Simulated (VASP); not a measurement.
# Ga: pressure against volume, fitted and tested on a withheld row

System: Ga, 4 Ga in the cell, space group Cmce. From the study “Ga with r2SCAN: from relaxation to properties”.

Method: r2SCAN; plane waves and PAW (Ga_d) (VASP 6.6.1). Settings shared by all rows: PAW datasets (Ga_d), PAW release PBE 64, 5×5×4 k-mesh, ENCUT 400 eV, ISMEAR 1, SIGMA 0.2 eV. Spin-orbit coupling is left out; it would split some degenerate bands. The k-sampling is coarse for a metal, so the Fermi level, pressures and the shape of the cell carry errors. All values are for a static lattice at zero temperature.

Each row is one run; the cell is scaled evenly and the fractional positions agree within 0.0002.

Results; the value marked ? is withheld:

| volume (Å³/atom) | pressure (GPa) |
| --- | --- |
| 17.853 | 4.580 |
| 18.233 | 2.722 |
| 18.613 | 1.098 |
| 18.993 | -0.322 |
| 19.373 | -1.461 |
| 19.753 | ? |
| 20.133 | -3.148 |

Q: Fit the rows given and predict the pressure at volume = 19.753 Å³/atom.

**Law.** The bulk modulus is B = −dP/d ln V, and it changes with volume, so the pressure is fitted as a parabola in u = ln(V/18.993). In symbols, P = c0 + c1 u + c2 u², with pressure in GPa.

**Fit.** Least squares on 6 rows gives c0 = -0.30182, c1 = -63.5005 and c2 = 250.793.

| volume (Å³/atom) | u | computed | fit | computed − fit |
| --- | --- | --- | --- | --- |
| 17.853 | -0.061899 | 4.580 | 4.5897 | -0.0097 |
| 18.233 | -0.040837 | 2.722 | 2.7096 | 0.0124 |
| 18.613 | -0.02021 | 1.098 | 1.0840 | 0.0140 |
| 18.993 | 0 | -0.322 | -0.3018 | -0.0202 |
| 19.373 | 0.01981 | -1.461 | -1.4613 | 0.0003 |
| 20.133 | 0.05829 | -3.148 | -3.1511 | 0.0031 |

At V = 18.993, where u = 0, the slope gives B = −dP/d ln V = 63.5 GPa. The fit crosses zero pressure at u = -0.00467, V = 18.9 Å³/atom.

Shape and fractional positions are held, so this modulus can lie above that of a cell free to relax.

The printed pressures lie about 0.8 GPa under −dE/dV of the same runs, a sign of an unconverged basis, so the zero of this fit need not be the minimum of the energy.

**Prediction.** At volume = 19.753 Å³/atom, u = 0.039235, so the law predicts -2.4072 GPa. The computed value is -2.249 GPa, 0.1582 above the prediction (6.6 % of it). The row lies between fitted rows, so this is an interpolation. The miss is 13 times the rms residual of the fit, 0.0120.

So the prediction fails: the law follows the fitted rows but not this one.

Wall times in the study that this comes from, which may hold more runs than are used here (VASP, SCF, r2SCAN, Ga, 4 atoms, k-mesh 5×5×4, cutoff 400 eV): 7 runs, 29 to 34 s each, on 4 MPI ranks of AMD EPYC 9R45 (Zen 5), shared host.

[Hosts, paths, dates, database ids (printed as entryN), source tags and the programs' standing remarks are cut or masked in the printed files.]

[A measured line is paired with the nearest computed mode of its activity, which favours agreement.]

[In band tables of VASP the shares of atoms and orbitals are scaled to a sum of 1 inside the atoms' spheres.]
